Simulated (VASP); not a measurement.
# YPt3: the relaxed cell at several levels, part 2 of 3

How close do the usual functionals, with and without dispersion, come to the cell of YPt3? LASPH is on for some levels and off for others; the table marks which. The start is a cell from a database of measured crystal structures.

VASP 6.6.1, plane waves and PAW; the level of theory is named at each step.

Still holding for the runs below: This run has no spin polarisation. Its electron count is odd, so without a moment it is a metal by construction. The k-mesh is coarse for a metal.

So far. Step 2 (Relaxation with PBEsol): It ends with forces that vanish by symmetry and a pressure of 0.00 GPa. The volume lies -0.7 % from that of the database's start, which holds the thermal and zero-point expansion of its experiment. The conventional cell has a = 4.060 Å.

## Step 3: Relaxation with LDA

This step: LDA; plane waves and PAW (Pt, Y_sv) (VASP 6.6.1).

LDA, the lowest rung, knows the local density alone.

The input, INCAR:

```
SYSTEM = YPt3
PREC = Accurate
ENCUT = 520
EDIFF = 1E-06
NELM = 100
ISMEAR = -1
SIGMA = 0.05
LREAL = .FALSE.
ALGO = Normal
GGA = CA
NBANDS = 26
LORBIT = 11
LWAVE = .FALSE.
LCHARG = .FALSE.
KPAR = 2
IBRION = 2
NSW = 60
ISIF = 3
EDIFFG = -0.01
```

The input, POSCAR:

```
YPt3
1.0
    4.0690000000      0.0000000000      0.0000000000
    0.0000000000      4.0690000000      0.0000000000
    0.0000000000      0.0000000000      4.0690000000
Pt Y
3 1
Direct
    0.5000000000      0.5000000000      0.0000000000
    0.5000000000      0.0000000000      0.5000000000
    0.0000000000      0.5000000000      0.5000000000
    0.0000000000      0.0000000000      0.0000000000
```

The input, KPOINTS:

```
Automatic mesh
0
Gamma
6 6 6
0 0 0
```

Potentials, in the order of the species: Pt and Y_sv (PBE family, release 64).

Command:

```console
> mpirun -np 2 vasp_std
```

What it wrote:

```text
[banner, memory and clock lines left out]
running    2 mpi-ranks, on    1 nodes
 distrk:  each k-point on    1 cores,    2 groups
 distr:  one band on    1 cores,    1 groups

 POSCAR found type information on POSCAR PtY
 POSCAR found :  2 types and       4 ions
 [... a notice as in an earlier step ...]

 LDA part: xc-table for (Slater(with rela. corr.)+CA(PZ))
 , standard interpolation
 POSCAR, INCAR and KPOINTS ok, starting setup
 FFT: planning ... GRIDC
 FFT: planning ... GRID_SOFT
 FFT: planning ... GRID
 WAVECAR not read
 entering main loop
       N       E                     dE             d eps       ncg     rms          rms(c)
DAV:   1     0.233351695057E+03    0.23335E+03   -0.21417E+04  1040   0.154E+03
DAV:   2    -0.250166099053E+02   -0.25837E+03   -0.25097E+03  1208   0.339E+02
DAV:   3    -0.355827837294E+02   -0.10566E+02   -0.10395E+02  1390   0.563E+01
DAV:   4    -0.358290016640E+02   -0.24622E+00   -0.24573E+00  1300   0.798E+00
DAV:   5    -0.358349386473E+02   -0.59370E-02   -0.59359E-02  1336   0.111E+00    0.545E+01
DAV:   6    -0.339883643422E+02    0.18466E+01   -0.90277E+00  1200   0.168E+01    0.217E+01
DAV:   7    -0.337479824863E+02    0.24038E+00   -0.10636E+00  1116   0.554E+00    0.136E+01
DAV:   8    -0.337079294014E+02    0.40053E-01   -0.31386E-01  1308   0.336E+00    0.253E+00
DAV:   9    -0.337018335495E+02    0.60959E-02   -0.45184E-02  1086   0.122E+00    0.139E+00
DAV:  10    -0.337013988972E+02    0.43465E-03   -0.33921E-03  1220   0.332E-01    0.134E-01
DAV:  11    -0.337014007739E+02   -0.18767E-05   -0.17661E-04  1188   0.914E-02    0.303E-02
DAV:  12    -0.337014009337E+02   -0.15982E-06   -0.10044E-05  1168   0.212E-02    0.479E-03
DAV:  13    -0.337014010465E+02   -0.11281E-06   -0.54425E-07   624   0.404E-03
   1 F= -.33701401E+02 E0= -.33688391E+02  d E =-.337014E+02
 curvature:   0.00 expect dE= 0.000E+00 dE for cont linesearch  0.000E+00
 trial: gam= 0.00000 g(F)=  0.000E+00 g(S)=  0.133E+00 ort = 0.000E+00 (trialstep = 0.100E+01)
 search vector abs. value=  0.133E+00
 bond charge predicted
       N       E                     dE             d eps       ncg     rms          rms(c)
DAV:   1    -0.355630496987E+02   -0.18616E+01   -0.39005E+01  1040   0.452E+01    0.172E+01
DAV:   2    -0.338153310111E+02    0.17477E+01   -0.88677E+00  1136   0.183E+01    0.427E+00
DAV:   3    -0.336326080059E+02    0.18272E+00   -0.43420E-01  1356   0.382E+00    0.151E+00
DAV:   4    -0.336035794538E+02    0.29029E-01   -0.25656E-01  1522   0.233E+00    0.215E+00
DAV:   5    -0.336108386742E+02   -0.72592E-02   -0.14903E-02  1146   0.631E-01    0.112E+00
DAV:   6    -0.336185775089E+02   -0.77388E-02   -0.17330E-02  1552   0.371E-01    0.214E-01
DAV:   7    -0.336189707025E+02   -0.39319E-03   -0.50702E-04  1116   0.118E-01    0.225E-01
DAV:   8    -0.336196440436E+02   -0.67334E-03   -0.98215E-04  1646   0.129E-01    0.309E-02
DAV:   9    -0.336196456698E+02   -0.16262E-05   -0.26339E-05  1122   0.300E-02    0.244E-02
DAV:  10    -0.336196456284E+02    0.41388E-07   -0.55593E-07   648   0.471E-03
   2 F= -.33619646E+02 E0= -.33607917E+02  d E =0.817554E-01
 trial-energy change:    0.081755  1 .order    0.088597   -0.133196    0.310390
 step:   0.3204(harm=  0.3003)  dis= 0.00000  next Energy=   -33.722966 (dE=-0.216E-01)
 bond charge predicted
       N       E                     dE             d eps       ncg     rms          rms(c)
DAV:   1    -0.346190477819E+02   -0.99940E+00   -0.17686E+01  1040   0.307E+01    0.109E+01
DAV:   2    -0.338602065980E+02    0.75884E+00   -0.55131E+00  1242   0.132E+01    0.443E+00
DAV:   3    -0.337350947199E+02    0.12511E+00   -0.38237E-01  1286   0.329E+00    0.188E+00
DAV:   4    -0.337156681654E+02    0.19427E-01   -0.24072E-01  1490   0.204E+00    0.185E+00
DAV:   5    -0.337201073035E+02   -0.44391E-02   -0.15718E-02  1152   0.747E-01    0.810E-01
DAV:   6    -0.337233188497E+02   -0.32115E-02   -0.76127E-03  1714   0.329E-01    0.182E-01
DAV:   7    -0.337233443227E+02   -0.25473E-04   -0.32520E-04  1236   0.911E-02    0.109E-01
DAV:   8    -0.337234607365E+02   -0.11641E-03   -0.18686E-04  1494   0.506E-02    0.399E-02
DAV:   9    -0.337234625374E+02   -0.18009E-05   -0.97576E-06  1110   0.201E-02    0.118E-02
DAV:  10    -0.337234622459E+02    0.29148E-06   -0.12965E-06   866   0.612E-03
   3 F= -.33723462E+02 E0= -.33710922E+02  d E =-.220612E-01
 curvature:  -0.15 expect dE=-0.669E-05 dE for cont linesearch -0.669E-05
 trial: gam=-0.01797 g(F)=  0.646E-64 g(S)=  0.446E-04 ort = 0.244E-02 (trialstep = 0.864E+00)
 search vector abs. value=  0.150E-07
 reached required accuracy - stopping structural energy minimisation
```

Elapsed: 27 s, on 2 MPI ranks of AMD EPYC 9R14 (Zen 4), shared host; peak memory 0.31 GiB.

OUTCAR, selected parts (step 3):

```text
The static configuration has the point symmetry O_h .

 Found     20 irreducible k-points:

   NELECT =      41.0000    total number of electrons

 E-fermi :   8.7343

 k-point     1 :       0.0000    0.0000    0.0000
  band No.  band energies     occupation
    ...
     13       6.0745      2.00000
     14       6.0745      2.00000
     15       7.7869      2.00000
     16       7.7869      2.00000
     17       8.7058      1.27759
     18       9.1970      0.00019
     19       9.1970      0.00019
     20       9.1970      0.00019
     21      11.6988      0.00000
     22      11.6988      0.00000
    ...

 k-point     2 :       0.1667    0.0000    0.0000
  band No.  band energies     occupation
    ...
     15       7.5344      2.00000
     16       7.8008      2.00000
     17       8.2737      1.99980
     18       8.2737      1.99980
     19       8.4182      1.99642
     20       9.1978      0.00019
     21       9.7686      0.00000
     22      11.9907      0.00000
     23      11.9907      0.00000
     24      12.8196      0.00000
    ...

  Total       -0.0351118     -0.0351118     -0.0351118     -0.0000000      0.0000000     -0.0000000
  in kB       -0.8538815     -0.8538815     -0.8538815     -0.0000000      0.0000000     -0.0000000
  external PRESSURE =      -0.8538815 kB  Pullay stress =       0.0000000 kB

  energy-cutoff  :      520.00
  volume of cell :       65.88
      direct lattice vectors                 reciprocal lattice vectors
     4.038829678  0.000000000 -0.000000000     0.247596477 -0.000000000 -0.000000000
     0.000000000  4.038829678 -0.000000000    -0.000000000  0.247596477 -0.000000000
     0.000000000  0.000000000  4.038829678     0.000000000  0.000000000  0.247596477

 POSITION                                       TOTAL-FORCE (eV/Angst)
 -----------------------------------------------------------------------------------
      2.01941      2.01941     -0.00000        -0.000000     -0.000000      0.000000
      2.01941      0.00000      2.01941        -0.000000      0.000000      0.000000
      0.00000      2.01941      2.01941         0.000000      0.000000      0.000000
      0.00000      0.00000      0.00000        -0.000000     -0.000000      0.000000
 -----------------------------------------------------------------------------------
    total drift:                                0.000000      0.000000     -0.000000

  FREE ENERGIE OF THE ION-ELECTRON SYSTEM (eV)
  ---------------------------------------------------
  free  energy   TOTEN  =       -33.7234622459 eV

  energy  without entropy=      -33.6983808339  energy(sigma->0) =      -33.71092154

 total charge
# of ion       s       p       d       f       tot
--------------------------------------------------
    1        0.692   0.529   8.120   0.000   9.340
    2        0.692   0.529   8.120   0.000   9.340
    3        0.692   0.529   8.120   0.000   9.340
    4        2.275   6.570   1.277   0.123  10.244
--------------------------------------------------
tot          4.350   8.156  25.636   0.123  38.265

[... 8 parts as in an earlier step ...]

[... 5 further parts left out ...]
```

The PAW data sets were made with PBE, though LDA sets exist; this is a small mismatch.

Relaxation path:

```
step  energy less that of the first step (eV)  largest force (eV/Å)  pressure (GPa)  volume (Å³)
   1                                   0.0000                0.0000           -4.56        67.37
   2                                   0.0818                0.0000           11.41        62.80
   3                                  -0.0221                0.0000           -0.09        65.88
```

```csv
"conventional cell, symmetrised",before,after,change
a (Å),4.069,4.039,-0.7 %
b (Å),4.069,4.039,-0.7 %
c (Å),4.069,4.039,-0.7 %
volume (Å³/atom),16.84,16.47,-2.2 %
```

The relaxed structure:

```cif
data_structure
_symmetry_space_group_name_H-M 'P 1'
_symmetry_Int_Tables_number 1
_cell_length_a 4.0388
_cell_length_b 4.0388
_cell_length_c 4.0388
_cell_angle_alpha 90.000
_cell_angle_beta 90.000
_cell_angle_gamma 90.000
_cell_volume 65.88
loop_
_atom_site_label
_atom_site_type_symbol
_atom_site_fract_x
_atom_site_fract_y
_atom_site_fract_z
_atom_site_occupancy
Pt1 Pt 0.50000 0.50000 0.00000 1
Pt2 Pt 0.50000 0.00000 0.50000 1
Pt3 Pt 0.00000 0.50000 0.50000 1
Y4 Y 0.00000 0.00000 0.00000 1
```

This step gave:

* free energy (TOTEN): -33.72 eV
* energy at zero smearing: -33.71 eV
* Fermi energy: 8.734 eV
* pressure: -0.08539 GPa
* SCF cycles over all ionic steps: 33

It ends at 16.47 Å³/atom, -2.2 % from the start, with -0.09 GPa left. The conventional cell has a = 4.039 Å.

## Step 4: Relaxation with PBE

This step: PBE; plane waves and PAW (Pt, Y_sv) (VASP 6.6.1).

PBE, the usual starting point, adds the gradient of the density.

INCAR, as its differences from that of step 3:

```diff
@@ -9,3 +9,3 @@
 ALGO = Normal
-GGA = CA
+GGA = PE
 NBANDS = 26
```

POSCAR is that of step 3.

KPOINTS is that of step 3.

Command:

```console
> mpirun -np 2 vasp_std
```

What it wrote:

```text
[banner, memory and clock lines left out]
running    2 mpi-ranks, on    1 nodes
[...]
LDA part: xc-table for (Slater+PW92), standard interpolation
 POSCAR, INCAR and KPOINTS ok, starting setup
[...]
entering main loop
       N       E                     dE             d eps       ncg     rms          rms(c)
DAV:   1     0.238414460368E+03    0.23841E+03   -0.21472E+04  1040   0.154E+03
DAV:   2    -0.194404145310E+02   -0.25785E+03   -0.25039E+03  1208   0.339E+02
DAV:   3    -0.298638756811E+02   -0.10423E+02   -0.10249E+02  1382   0.561E+01
DAV:   4    -0.301209880065E+02   -0.25711E+00   -0.25661E+00  1298   0.814E+00
[...]
DAV:  11    -0.286635916750E+02   -0.28478E-04   -0.18490E-04  1162   0.100E-01    0.129E-01
DAV:  12    -0.286635860276E+02    0.56474E-05   -0.25306E-05  1208   0.309E-02    0.681E-03
DAV:  13    -0.286635860604E+02   -0.32797E-07   -0.18676E-06   952   0.681E-03
   1 F= -.28663586E+02 E0= -.28650363E+02  d E =-.286636E+02
[... from here on, the cycles between the ionic steps are left out ...]
   2 F= -.28559595E+02 E0= -.28543736E+02  d E =0.103991E+00
   3 F= -.28716256E+02 E0= -.28702126E+02  d E =-.526703E-01
   4 F= -.28716276E+02 E0= -.28702163E+02  d E =-.526901E-01
[...]
reached required accuracy - stopping structural energy minimisation
```

It took 35 s on 2 MPI ranks; peak memory 0.35 GiB.

From OUTCAR (step 4):

```text
  Total        0.0039789      0.0039789      0.0039789     -0.0000000      0.0000000     -0.0000000
  in kB        0.0912021      0.0912021      0.0912021     -0.0000000      0.0000000     -0.0000000
  external PRESSURE =       0.0912021 kB  Pullay stress =       0.0000000 kB

 POSITION                                       TOTAL-FORCE (eV/Angst)
 -----------------------------------------------------------------------------------
      2.05964      2.05964      0.00000         0.000000      0.000000      0.000000
      2.05964     -0.00000      2.05964        -0.000000     -0.000000      0.000000
     -0.00000      2.05964      2.05964        -0.000000      0.000000      0.000000
      0.00000      0.00000      0.00000         0.000000      0.000000      0.000000
 -----------------------------------------------------------------------------------
    total drift:                                0.000000      0.000000     -0.000000

  FREE ENERGIE OF THE ION-ELECTRON SYSTEM (eV)
  ---------------------------------------------------
  free  energy   TOTEN  =       -28.7162761689 eV

  energy  without entropy=      -28.6880490558  energy(sigma->0) =      -28.70216261

[... 2 parts as in an earlier step ...]

[... 2 further parts left out ...]
[key lines of the parts left out:]
E-fermi :   8.1837
```

Step by step:

| step | energy less that of the first step (eV) | largest force (eV/Å) | pressure (GPa) | volume (Å³) |
| --- | --- | --- | --- | --- |
| 1 | 0.0000 | 0.0000 | 6.95 | 67.37 |
| 2 | 0.1040 | 0.0000 | -9.66 | 74.74 |
| 3 | -0.0527 | 0.0000 | -0.13 | 69.95 |
| 4 | -0.0527 | 0.0000 | 0.01 | 69.90 |

```csv
"conventional cell, symmetrised",before,after,change
a (Å),4.069,4.119,+1.2 %
b (Å),4.069,4.119,+1.2 %
c (Å),4.069,4.119,+1.2 %
volume (Å³/atom),16.84,17.47,+3.8 %
```

Final coordinates:

```xyz
4
Lattice="4.1193 0.0000 0.0000 0.0000 4.1193 0.0000 0.0000 0.0000 4.1193" Properties=species:S:1:pos:R:3 pbc="T T T"
Pt    2.0596    2.0596    0.0000
Pt    2.0596    0.0000    2.0596
Pt    0.0000    2.0596    2.0596
Y     0.0000    0.0000    0.0000
```

It ends at 17.47 Å³/atom, +3.8 % from the start, with 0.01 GPa left. The conventional cell has a = 4.119 Å.

## Step 5: Relaxation with r2SCAN

This step: r2SCAN; plane waves and PAW (Pt, Y_sv) (VASP 6.6.1).

r2SCAN adds the kinetic-energy density, costs more than a GGA and is run with LASPH.

INCAR, as its differences from that of step 4:

```diff
@@ -9,3 +9,4 @@
 ALGO = Normal
-GGA = PE
+METAGGA = R2SCAN
+LASPH = .TRUE.
 NBANDS = 26
```

POSCAR is that of step 4.

KPOINTS is that of step 4.

Command:

```console
> mpirun -np 2 vasp_std
```

What it wrote:

```text
[banner, memory and clock lines left out]
running    2 mpi-ranks, on    1 nodes
[...]
[... a notice as in an earlier step ...]

 LDA part: xc-table for (None), standard interpolation
 POSCAR, INCAR and KPOINTS ok, starting setup
[...]
entering main loop
       N       E                     dE             d eps       ncg     rms          rms(c)
DAV:   1     0.836552279877E+02    0.83655E+02   -0.22081E+04  1040   0.159E+03
DAV:   2    -0.181686509879E+03   -0.26534E+03   -0.25768E+03  1208   0.349E+02
DAV:   3    -0.192987754672E+03   -0.11301E+02   -0.11106E+02  1414   0.584E+01
DAV:   4    -0.193312682311E+03   -0.32493E+00   -0.32410E+00  1298   0.900E+00
[...]
DAV:  13    -0.179074390620E+03    0.58926E-05   -0.41885E-05  1168   0.418E-02    0.296E-02
DAV:  14    -0.179074389068E+03    0.15520E-05   -0.48440E-06  1106   0.143E-02    0.298E-03
DAV:  15    -0.179074389038E+03    0.29793E-07   -0.29286E-07   538   0.348E-03
   1 F= -.17907439E+03 E0= -.17906123E+03  d E =-.179074E+03
[...]
DAV:   9    -0.179026284084E+03    0.39416E-05   -0.11397E-05  1104   0.170E-02    0.965E-03
DAV:  10    -0.179026283810E+03    0.27330E-06   -0.56515E-07   550   0.503E-03
   2 F= -.17902628E+03 E0= -.17901181E+03  d E =0.481052E-01
 trial-energy change:    0.048105  1 .order    0.043322   -0.109236    0.195880
 step:   0.3370(harm=  0.3580)  dis= 0.00000  next Energy=  -179.092612 (dE=-0.182E-01)
[...]
N       E                     dE             d eps       ncg     rms          rms(c)
DAV:   1    -0.179751313269E+03   -0.72503E+00   -0.13455E+01  1040   0.266E+01    0.895E+00
DAV:   2    -0.179161617755E+03    0.58970E+00   -0.37605E+00  1204   0.111E+01    0.341E+00
DAV:   3    -0.179105075192E+03    0.56543E-01   -0.18120E-01  1280   0.244E+00    0.980E-01
DAV:   4    -0.179088463430E+03    0.16612E-01   -0.93644E-02  1500   0.151E+00    0.115E+00
[...]
DAV:   8    -0.179092268609E+03   -0.14639E-03   -0.18194E-04  1544   0.598E-02    0.622E-03
DAV:   9    -0.179092269005E+03   -0.39630E-06   -0.10868E-05  1092   0.152E-02    0.166E-02
DAV:  10    -0.179092268386E+03    0.61890E-06   -0.47623E-07   568   0.398E-03
   3 F= -.17909227E+03 E0= -.17907868E+03  d E =-.178793E-01
[...]
reached required accuracy - stopping structural energy minimisation
```

Elapsed: 2.1 min, on 2 MPI ranks; peak memory 0.36 GiB.

(Part 2 of 3 ends here.)

[Lines on the potential files, build, host, timing and source positions are cut from VASP's logs without a mark.]

[Logs are printed without paths, hosts, clocks, repeated set-up lines and the standing remarks that a program may print on its own settings, such as how far it seeks lower states.]

[Hosts, paths, dates, database ids (printed as entryN), source tags and the programs' standing remarks are cut or masked in the printed files.]

[A measured line is paired with the nearest computed mode of its activity, which favours agreement.]

[In band tables of VASP the shares of atoms and orbitals are scaled to a sum of 1 inside the atoms' spheres.]
